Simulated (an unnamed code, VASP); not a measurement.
# Cross-check of TiPO4 between VASP and the unnamed code, part 2 of 2

Wanted: the spread between two codes on one cell, functional and k mesh. The cell is taken from a series of runs on this material, whose earlier steps may have relaxed, scaled, displaced or heated it; both programs get it as it stands.

VASP 6.6.1 and the unnamed code.

So far: The structure; VASP: zone-centre phonons, LDA.

### 2. VASP: zone-centre phonons, LDA (continued)

Level of this step: LDA, no spin polarisation; plane waves and PAW (Ti_sv, P, O) (VASP).

OUTCAR, selected parts (step 2):

```text
ion  position               nearest neighbor table
   1  0.000  0.000  0.000-   9 1.92  11 1.92   7 2.03   8 2.03   5 2.03   6 2.03   2 2.82   2 2.82

  LATTYP: Found a base centered orthorhombic cell.
 ALAT       =     5.4142029048
 B/A-ratio  =     1.4631795702
 C/A-ratio  =     1.0433231764

 Subroutine GETGRP returns: Found  8 space group operations
 (whereof  4 operations were pure point group operations)

The static configuration has the point symmetry C_2h.
 The point group associated with its full space group is D_2h.

 Found     21 irreducible k-points:

   k-points           NKPTS =     21   k-points in BZ     NKDIM =     21   number of bands    NBANDS=     53

   dimension x,y,z NGX =    40 NGY =   40 NGZ =   48
   dimension x,y,z NGXF=    80 NGYF=   80 NGZF=   96

   ENCUT  =  600.0 eV  44.10 Ry    6.64 a.u.   9.58  9.58 11.28*2*pi/ulx,y,z

   NELECT =      82.0000    total number of electrons

 k-points in reciprocal lattice and weights: Automatic mesh
   0.00000000  0.00000000  0.00000000       0.016
   0.25000000  0.00000000  0.00000000       0.062
   0.50000000  0.00000000  0.00000000       0.031
   0.25000000  0.25000000  0.00000000       0.031
   0.50000000  0.25000000  0.00000000       0.062
  -0.25000000  0.25000000  0.00000000       0.031
   0.50000000  0.50000000  0.00000000       0.016
   0.00000000  0.00000000  0.25000000       0.031
   0.25000000  0.00000000  0.25000000       0.125
[...]
-0.25000000  0.25000000  0.50000000       0.031
   0.50000000  0.50000000  0.50000000       0.016

 average (electrostatic) potential at core
       1 -75.0739       2 -75.0739       3 -86.0612       4 -86.0612       5 -71.4447
       6 -71.4447       7 -71.4447       8 -71.4447       9 -70.7635      10 -70.7635
      11 -70.7635      12 -70.7635

  Total       -0.3941678     -0.2511755     -0.6044757      0.0000000     -0.0000000      0.0000000
  in kB       -5.2131669     -3.3219862     -7.9946479      0.0000000     -0.0000000      0.0000000
  external PRESSURE =      -5.5099337 kB  Pullay stress =       0.0000000 kB

  energy-cutoff  :      600.00
  volume of cell :      121.14
      direct lattice vectors                 reciprocal lattice vectors
     2.707101452 -3.960975540  0.000000000     0.184699395 -0.126231529  0.000000000
     2.707101452  3.960975540  0.000000000     0.184699395  0.126231529  0.000000000
     0.000000000  0.000000000  5.648763372     0.000000000  0.000000000  0.177029897

 POSITION                                       TOTAL-FORCE (eV/Angst)
 -----------------------------------------------------------------------------------
      0.00000      0.00000      0.00000        -0.000000     -0.000000     -0.000000
      0.00000      0.00000      2.82438         0.000000     -0.000000     -0.000000
      2.70710     -1.17954      1.41219         0.000000      0.062060     -0.000000
[...]
Eigenvectors and eigenvalues of the dynamical matrix
 ----------------------------------------------------

   1 f  =   31.197732 THz   196.021129 2PiTHz 1040.644313 cm-1   129.023393 meV
             X         Y         Z           dx          dy          dz
      0.000000  0.000000  0.000000    -0.000000   -0.000000   -0.000000
      0.000000  0.000000  2.824382     0.000000    0.000000    0.000000
      2.707101 -1.179537  1.412191    -0.000000   -0.000000   -0.456231
      2.707101  1.179537  4.236573    -0.000000    0.000000    0.456231
      3.978488 -0.243474  1.412191    -0.000000   -0.000000    0.041427
      1.435715  0.243474  4.236573     0.000000   -0.000000   -0.041427
      3.978488  0.243474  4.236573    -0.000000   -0.000000   -0.041427
      1.435715 -0.243474  1.412191     0.000000   -0.000000    0.041427
      2.707101 -2.047009  0.152812    -0.000000    0.221558    0.308419
      2.707101  2.047009  2.977193     0.000000    0.221558   -0.308419
      2.707101  2.047009  5.495952     0.000000   -0.221558   -0.308419
      2.707101 -2.047009  2.671570     0.000000   -0.221558    0.308419

   2 f  =   29.566217 THz   185.770017 2PiTHz  986.222826 cm-1   122.275991 meV
             X         Y         Z           dx          dy          dz
      0.000000  0.000000  0.000000    -0.000000   -0.027449   -0.010940
      0.000000  0.000000  2.824382     0.000000    0.027449   -0.010940
      2.707101 -1.179537  1.412191    -0.000000    0.000000    0.445349
      2.707101  1.179537  4.236573    -0.000000   -0.000000    0.445349
      3.978488 -0.243474  1.412191     0.000000   -0.000000    0.018942
      1.435715  0.243474  4.236573    -0.000000   -0.000000    0.018942
      3.978488  0.243474  4.236573     0.000000   -0.000000    0.018942
      1.435715 -0.243474  1.412191    -0.000000   -0.000000    0.018942
      2.707101 -2.047009  0.152812     0.000000   -0.219407   -0.319214
      2.707101  2.047009  2.977193    -0.000000    0.219407   -0.319214
      2.707101  2.047009  5.495952    -0.000000   -0.219407   -0.319214
      2.707101 -2.047009  2.671570     0.000000    0.219407   -0.319214

   3 f  =   29.498508 THz   185.344593 2PiTHz  983.964317 cm-1   121.995972 meV
             X         Y         Z           dx          dy          dz
      0.000000  0.000000  0.000000    -0.000000    0.000000    0.000000
      0.000000  0.000000  2.824382    -0.000000   -0.000000    0.000000
      2.707101 -1.179537  1.412191    -0.000000    0.319428   -0.000000
      2.707101  1.179537  4.236573    -0.000000   -0.319428   -0.000000
      3.978488 -0.243474  1.412191     0.064902   -0.001084   -0.000000
      1.435715  0.243474  4.236573    -0.064902    0.001084   -0.000000
      3.978488  0.243474  4.236573     0.064902    0.001084   -0.000000
      1.435715 -0.243474  1.412191    -0.064902   -0.001084   -0.000000
      2.707101 -2.047009  0.152812     0.000000   -0.289866   -0.332787
      2.707101  2.047009  2.977193    -0.000000    0.289866   -0.332787
      2.707101  2.047009  5.495952    -0.000000    0.289866    0.332787
      2.707101 -2.047009  2.671570    -0.000000   -0.289866    0.332787

   4 f  =   29.185886 THz   183.380333 2PiTHz  973.536379 cm-1   120.703073 meV
             X         Y         Z           dx          dy          dz
      0.000000  0.000000  0.000000     0.000000    0.007910    0.033482
      0.000000  0.000000  2.824382     0.000000    0.007910   -0.033482
      2.707101 -1.179537  1.412191     0.000000    0.341581    0.000000
      2.707101  1.179537  4.236573     0.000000    0.341581    0.000000
      3.978488 -0.243474  1.412191     0.014826    0.020207    0.000000
      1.435715  0.243474  4.236573     0.014826    0.020207    0.000000
      3.978488  0.243474  4.236573    -0.014826    0.020207    0.000000
      1.435715 -0.243474  1.412191    -0.014826    0.020207    0.000000
      2.707101 -2.047009  0.152812    -0.000000   -0.265248   -0.346533
      2.707101  2.047009  2.977193     0.000000   -0.265248    0.346533
      2.707101  2.047009  5.495952     0.000000   -0.265248   -0.346533
      2.707101 -2.047009  2.671570    -0.000000   -0.265248    0.346533

   5 f  =   26.467602 THz   166.300850 2PiTHz  882.864181 cm-1   109.461158 meV
             X         Y         Z           dx          dy          dz
      0.000000  0.000000  0.000000    -0.000000   -0.000000   -0.000000
      0.000000  0.000000  2.824382    -0.000000   -0.000000    0.000000
      2.707101 -1.179537  1.412191     0.000000    0.298595    0.000000
      2.707101  1.179537  4.236573     0.000000   -0.298595    0.000000
      3.978488 -0.243474  1.412191    -0.375555   -0.234852    0.000000
      1.435715  0.243474  4.236573     0.375555    0.234852   -0.000000
      3.978488  0.243474  4.236573    -0.375555    0.234852   -0.000000
      1.435715 -0.243474  1.412191     0.375555   -0.234852    0.000000
      2.707101 -2.047009  0.152812    -0.000000    0.095267   -0.012154
      2.707101  2.047009  2.977193    -0.000000   -0.095267   -0.012154
      2.707101  2.047009  5.495952     0.000000   -0.095267    0.012154
      2.707101 -2.047009  2.671570    -0.000000    0.095267    0.012154

   6 f  =   25.999019 THz   163.356655 2PiTHz  867.233927 cm-1   107.523255 meV
             X         Y         Z           dx          dy          dz
      0.000000  0.000000  0.000000    -0.000000    0.090523    0.042407
      0.000000  0.000000  2.824382    -0.000000    0.090523   -0.042407
      2.707101 -1.179537  1.412191    -0.000000   -0.283228   -0.000000
      2.707101  1.179537  4.236573     0.000000   -0.283228   -0.000000
      3.978488 -0.243474  1.412191     0.368337    0.235137   -0.000000
      1.435715  0.243474  4.236573     0.368337    0.235137    0.000000
      3.978488  0.243474  4.236573    -0.368337    0.235137    0.000000
      1.435715 -0.243474  1.412191    -0.368337    0.235137   -0.000000
      2.707101 -2.047009  0.152812     0.000000   -0.116703   -0.017710
      2.707101  2.047009  2.977193    -0.000000   -0.116703    0.017710
      2.707101  2.047009  5.495952     0.000000   -0.116703   -0.017710
      2.707101 -2.047009  2.671570     0.000000   -0.116703    0.017710

   7 f  =   25.470252 THz   160.034316 2PiTHz  849.596171 cm-1   105.336453 meV
             X         Y         Z           dx          dy          dz
      0.000000  0.000000  0.000000     0.000000    0.000000   -0.000000
      0.000000  0.000000  2.824382     0.000000    0.000000   -0.000000
      2.707101 -1.179537  1.412191     0.413108    0.000000    0.000000
      2.707101  1.179537  4.236573    -0.413108    0.000000    0.000000
      3.978488 -0.243474  1.412191    -0.328133   -0.237860   -0.000000
      1.435715  0.243474  4.236573     0.328133    0.237860   -0.000000
      3.978488  0.243474  4.236573     0.328133   -0.237860   -0.000000
      1.435715 -0.243474  1.412191    -0.328133    0.237860    0.000000
      2.707101 -2.047009  0.152812     0.020545    0.000000    0.000000
      2.707101  2.047009  2.977193    -0.020545    0.000000    0.000000
      2.707101  2.047009  5.495952    -0.020545    0.000000    0.000000
      2.707101 -2.047009  2.671570     0.020545   -0.000000   -0.000000

   8 f  =   25.135343 THz   157.930015 2PiTHz  838.424780 cm-1   103.951377 meV
             X         Y         Z           dx          dy          dz
      0.000000  0.000000  0.000000     0.002204   -0.000000   -0.000000
      0.000000  0.000000  2.824382     0.002204   -0.000000   -0.000000
      2.707101 -1.179537  1.412191    -0.430327    0.000000    0.000000
      2.707101  1.179537  4.236573    -0.430327   -0.000000   -0.000000
      3.978488 -0.243474  1.412191     0.320151    0.233225    0.000000
      1.435715  0.243474  4.236573     0.320151    0.233225   -0.000000
      3.978488  0.243474  4.236573     0.320151   -0.233225   -0.000000
      1.435715 -0.243474  1.412191     0.320151   -0.233225    0.000000
      2.707101 -2.047009  0.152812    -0.022715    0.000000    0.000000
    [... 421 further lines ...]
      2.707101  2.047009  5.495952     0.000000    0.032084   -0.020443
      2.707101 -2.047009  2.671570    -0.000000    0.032084    0.020443

 ELASTIC MODULI CONTR FROM IONIC RELAXATION (kBar)
 Direction    XX          YY          ZZ          XY          YZ          ZX
 --------------------------------------------------------------------------------
 XX        -771.7612    156.4917    187.8355      0.0000      0.0000      0.0000
 YY         156.4917  -3216.3260  -1029.2499      0.0000      0.0000     -0.0000
 ZZ         187.8355  -1029.2499  -2724.0760      0.0000     -0.0000     -0.0000
 XY          -0.0000      0.0000      0.0000   -792.6124      0.0000     -0.0000
 YZ          -0.0000      0.0000     -0.0000     -0.0000   -941.5842     -0.0000
 ZX           0.0000     -0.0000     -0.0000     -0.0000     -0.0000   -353.6778
 --------------------------------------------------------------------------------
```

This run has no spin polarisation, so a moment on Ti, if there is one, isn't seen.

### 3. The unnamed code: zone-centre phonons, LDA

The unnamed code runs on its default PAW (the set named soft_2) files.

The same cell, functional (in two slightly different forms), mesh and smearing now go to the unnamed code.

input.yaml

```yaml
crystal:
  lattice:
    - [2.7071014524, -3.9609755395, 0.0]
    - [2.7071014524, 3.9609755395, 0.0]
    - [0.0, 0.0, 5.6487633723]
  atoms:
    - { symbol: Ti, position: [0.0, 0.0, 0.0] }
    - { symbol: Ti, position: [0.0, 0.0, 0.5] }
    - { symbol: P, position: [0.6488947665, 0.3511052335, 0.25] }
    - { symbol: P, position: [0.3511052335, 0.6488947665, 0.75] }
    - { symbol: O, position: [0.7655584719, 0.704090279, 0.25] }
    - { symbol: O, position: [0.2344415281, 0.295909721, 0.75] }
    - { symbol: O, position: [0.704090279, 0.7655584719, 0.75] }
    - { symbol: O, position: [0.295909721, 0.2344415281, 0.25] }
    - { symbol: O, position: [0.7583971191, 0.2416028809, 0.0270522417] }
    - { symbol: O, position: [0.2416028809, 0.7583971191, 0.5270522417] }
    - { symbol: O, position: [0.2416028809, 0.7583971191, 0.9729477583] }
    - { symbol: O, position: [0.7583971191, 0.2416028809, 0.4729477583] }
kpoints:
  mp_grid: { grid: [4, 4, 4] }
hamiltonian:
  xc: lda
scf:
  occupations: { method: gaussian, width: 0.1 }
output:
  eigenvalues: true
basis:
  ecutwfc: 260.0
phonons:
  method: dfpt
```

The run is started by

```bash
$ dft run input.yaml --threads 16 --pin off --max-ram 61440MiB --backend cuda --events-out ev --progress --plain --runs-dir out --max-vram 78GiB
```

The log of the run:

```text
Warning: basis.ecutwfc = 260 eV is below the records' recommended 420 eV, and the density's cutoff is lower with it unless basis.ecutrho_ratio is high enough to keep the records' density cutoff: compare with a run at a higher cutoff
Engine: dft, aarch64-unknown-linux-gnu
Pseudopotentials: kind: paw
Pseudopotential: Ti, paw, valence charge 12, recommended cutoff 420 eV (normal), Ti.paw
Pseudopotential: P, paw, valence charge 5, recommended cutoff 420 eV (normal), P.paw
Pseudopotential: O, paw, valence charge 6, recommended cutoff 420 eV (normal), O.paw
Functional definition: SPW92
  exchange = slater_x
  correlation = pw_c
concurrent solve slots: 12 of 16 are kept, ahead of what memory takes: no pass of the eigensolver takes more rounds on 12
device memory: the entry about to start is reckoned to put 6.6 GiB on a device that reports 169.7 GiB free (of which the cap on the GPU budget leaves the run 78.0 GiB)
GPU FFT provider: cuFFT
[...]
Basis set: ecut = 260 eV, 1151 PW (Γ), exchange–correlation on 54×54×60 points (8 copies of the dense FFT grid, shifted against one another)
[...]
k-points: 36 of 64 (irreducible under 1 space group operation, time reversal used)
[...]
SCF 1 converged in 12 iterations: F = -10791.604824 eV  dr2 = 1.07e-12
[...]
SCF converged after 12 iterations
[...]
k-point 2: bands = ["-47.6530", "-47.6530", "-24.4708", "-24.4708", "-24.1633", "-24.1633", "-24.0263", "-24.0263", "-13.2849", "-13.2849", "-10.9302", "-10.9302", "-10.7297", "-10.7297", "-10.4598", "-10.4598", "-1.0751", "-1.0751", "1.0768", "1.0768", "1.3751", "1.3751", "1.7421", "1.7421", "3.1736", "3.1736", "3.6264", "3.6264", "4.3141", "4.3141", "4.9416", "4.9416", "5.0978", "5.0978", "5.8425", "5.8425", "6.2535", "6.2535", "6.7822", "6.7822", "10.7437", "10.7437", "11.2440", "11.2440", "11.2662", "11.2662", "13.3282", "13.3282", "13.4924", "13.4924", "15.3229", "15.3229", "16.6121"]
  k-point 35: bands = ["-47.6533", "-47.6533", "-24.4932", "-24.4932", "-24.1590", "-24.1590", "-24.0331", "-24.0331", "-13.1067", "-13.1067", "-10.9589", "-10.9589", "-10.9054", "-10.9054", "-10.5428", "-10.5428", "-0.9390", "-0.9390", "1.0625", "1.0625", "1.6322", "1.6322", "2.1619", "2.1619", "3.2403", "3.2403", "3.4677", "3.4677", "4.2074", "4.2074", "4.4998", "4.4998", "4.9630", "4.9630", "5.7691", "5.7691", "6.3535", "6.3535", "6.6019", "6.6019", "10.6098", "10.6098", "10.9393", "10.9393", "11.3446", "11.3446", "13.3712", "13.3712", "13.5363", "13.5363", "16.5478", "16.5478", "16.6090"]
--- Phonons (Γ-DFPT): 12 representative perturbations + reference (Σ response iterations 61) ---
  ASR residual: 2.600e-5 → 0.000e0 eV/Å²; symmetrization residual: 7.367e-10 eV/Å²
  ASR residual per site (eV/Å²): 7.73e-6 7.73e-6 5.49e-6 5.49e-6 9.01e-6 9.01e-6 9.01e-6 9.01e-6 2.60e-5 2.60e-5 2.60e-5 2.60e-5
  Γ frequencies (cm⁻¹): -346.27 0.00 0.00 0.00 179.70 187.17 245.57 245.86 246.84 247.90 251.47 308.42 317.81 327.64 365.82 373.25 422.79 423.93 446.15 474.08 483.54 497.85 527.18 539.27 554.28 559.16 659.17 662.97 842.87 854.10 878.15 895.93 978.98 983.48 995.28 1037.56
  non-analytic LO–TO correction: not included (Born effective charges unavailable; polar crystals: no LO–TO splitting at Γ)
```

Elapsed: 3.5 s, on 1 × NVIDIA GB200 (shared by up to 2 runs) with 16 threads of Arm Neoverse V2, shared host; peak memory 1.8 GiB.

### 4. Comparison

Known differences besides the potentials themselves: the cutoff is 260 eV in the unnamed code and 600 eV in VASP; VASP's log shows a relativistic correction to its local exchange, the unnamed code's none; the unnamed code's log warns that its cutoff lies below the recommended one. Total energies have different zeros and are not compared.

The two programs side by side:

| quantity | unnamed code | VASP | difference |
| --- | --- | --- | --- |
| optical mode 1 (imaginary, printed as negative) (cm⁻¹) | -346.3 | -277.3 | -69.0 |
| optical mode 2 (cm⁻¹) | 179.7 | 203.0 | -11.47 % |
| optical mode 3 (cm⁻¹) | 187.2 | 212.5 | -11.92 % |
| optical mode 4 (cm⁻¹) | 245.6 | 240.6 | +2.06 % |
| optical mode 5 (cm⁻¹) | 245.9 | 246.8 | -0.39 % |
| optical mode 6 (cm⁻¹) | 246.8 | 252.4 | -2.21 % |
| optical mode 7 (cm⁻¹) | 247.9 | 275.7 | -10.09 % |
| optical mode 8 (cm⁻¹) | 251.5 | 280.8 | -10.45 % |
| optical mode 9 (cm⁻¹) | 308.4 | 317.1 | -2.74 % |
| optical mode 10 (cm⁻¹) | 317.8 | 332.4 | -4.40 % |
| optical mode 11 (cm⁻¹) | 327.6 | 344.8 | -4.97 % |
| optical mode 12 (cm⁻¹) | 365.8 | 373.2 | -1.97 % |
| optical mode 13 (cm⁻¹) | 373.2 | 392.0 | -4.79 % |
| optical mode 14 (cm⁻¹) | 422.8 | 452.5 | -6.56 % |
| optical mode 15 (cm⁻¹) | 423.9 | 464.1 | -8.65 % |
| optical mode 16 (cm⁻¹) | 446.1 | 477.4 | -6.54 % |
| optical mode 17 (cm⁻¹) | 474.1 | 493.0 | -3.84 % |
| optical mode 18 (cm⁻¹) | 483.5 | 496.1 | -2.54 % |
| optical mode 19 (cm⁻¹) | 497.9 | 502.7 | -0.97 % |
| optical mode 20 (cm⁻¹) | 527.2 | 538.4 | -2.09 % |
| optical mode 21 (cm⁻¹) | 539.3 | 539.0 | +0.06 % |
| optical mode 22 (cm⁻¹) | 554.3 | 571.2 | -2.96 % |
| optical mode 23 (cm⁻¹) | 559.2 | 582.5 | -4.01 % |
| optical mode 24 (cm⁻¹) | 659.2 | 665.6 | -0.96 % |
| optical mode 25 (cm⁻¹) | 663.0 | 669.7 | -1.01 % |
| optical mode 26 (cm⁻¹) | 842.9 | 838.4 | +0.53 % |

Modes are paired by rising frequency, not by their patterns, so a pair may set unlike modes beside each other; they are those without the splitting of longitudinal modes.

### 5. What came out

- r.m.s. difference of the optical zone-centre modes, each program's sorted by frequency (zone-centre phonons, LDA): 21 cm⁻¹
- difference in optical mode 3 (zone-centre phonons, LDA): -11.9 %

**Reading.** The r.m.s. difference of the optical zone-centre modes, each program's sorted by frequency is 21 cm⁻¹ (zone-centre phonons, LDA). Among the rows given in per cent, the largest difference of the zone-centre phonons, LDA pair is in optical mode 3, -11.9 %. What causes the difference of the zone-centre phonons, LDA pair stays open here; the unnamed code's own log doubts the convergence of this run. Such differences can come from data sets, numerical settings and the points named under the comparisons, not from the functional's error against experiment.

[Lines on the potential files, build, host, timing and source positions are cut from VASP's logs without a mark.]

[Logs are printed without paths, hosts, clocks, repeated set-up lines and the standing remarks that a program may print on its own settings, such as how far it seeks lower states.]

[Hosts, paths, dates, database ids (printed as entryN), source tags and the programs' standing remarks are cut or masked in the printed files.]

[VASP runs that did not converge can be left out without a line of their own.]
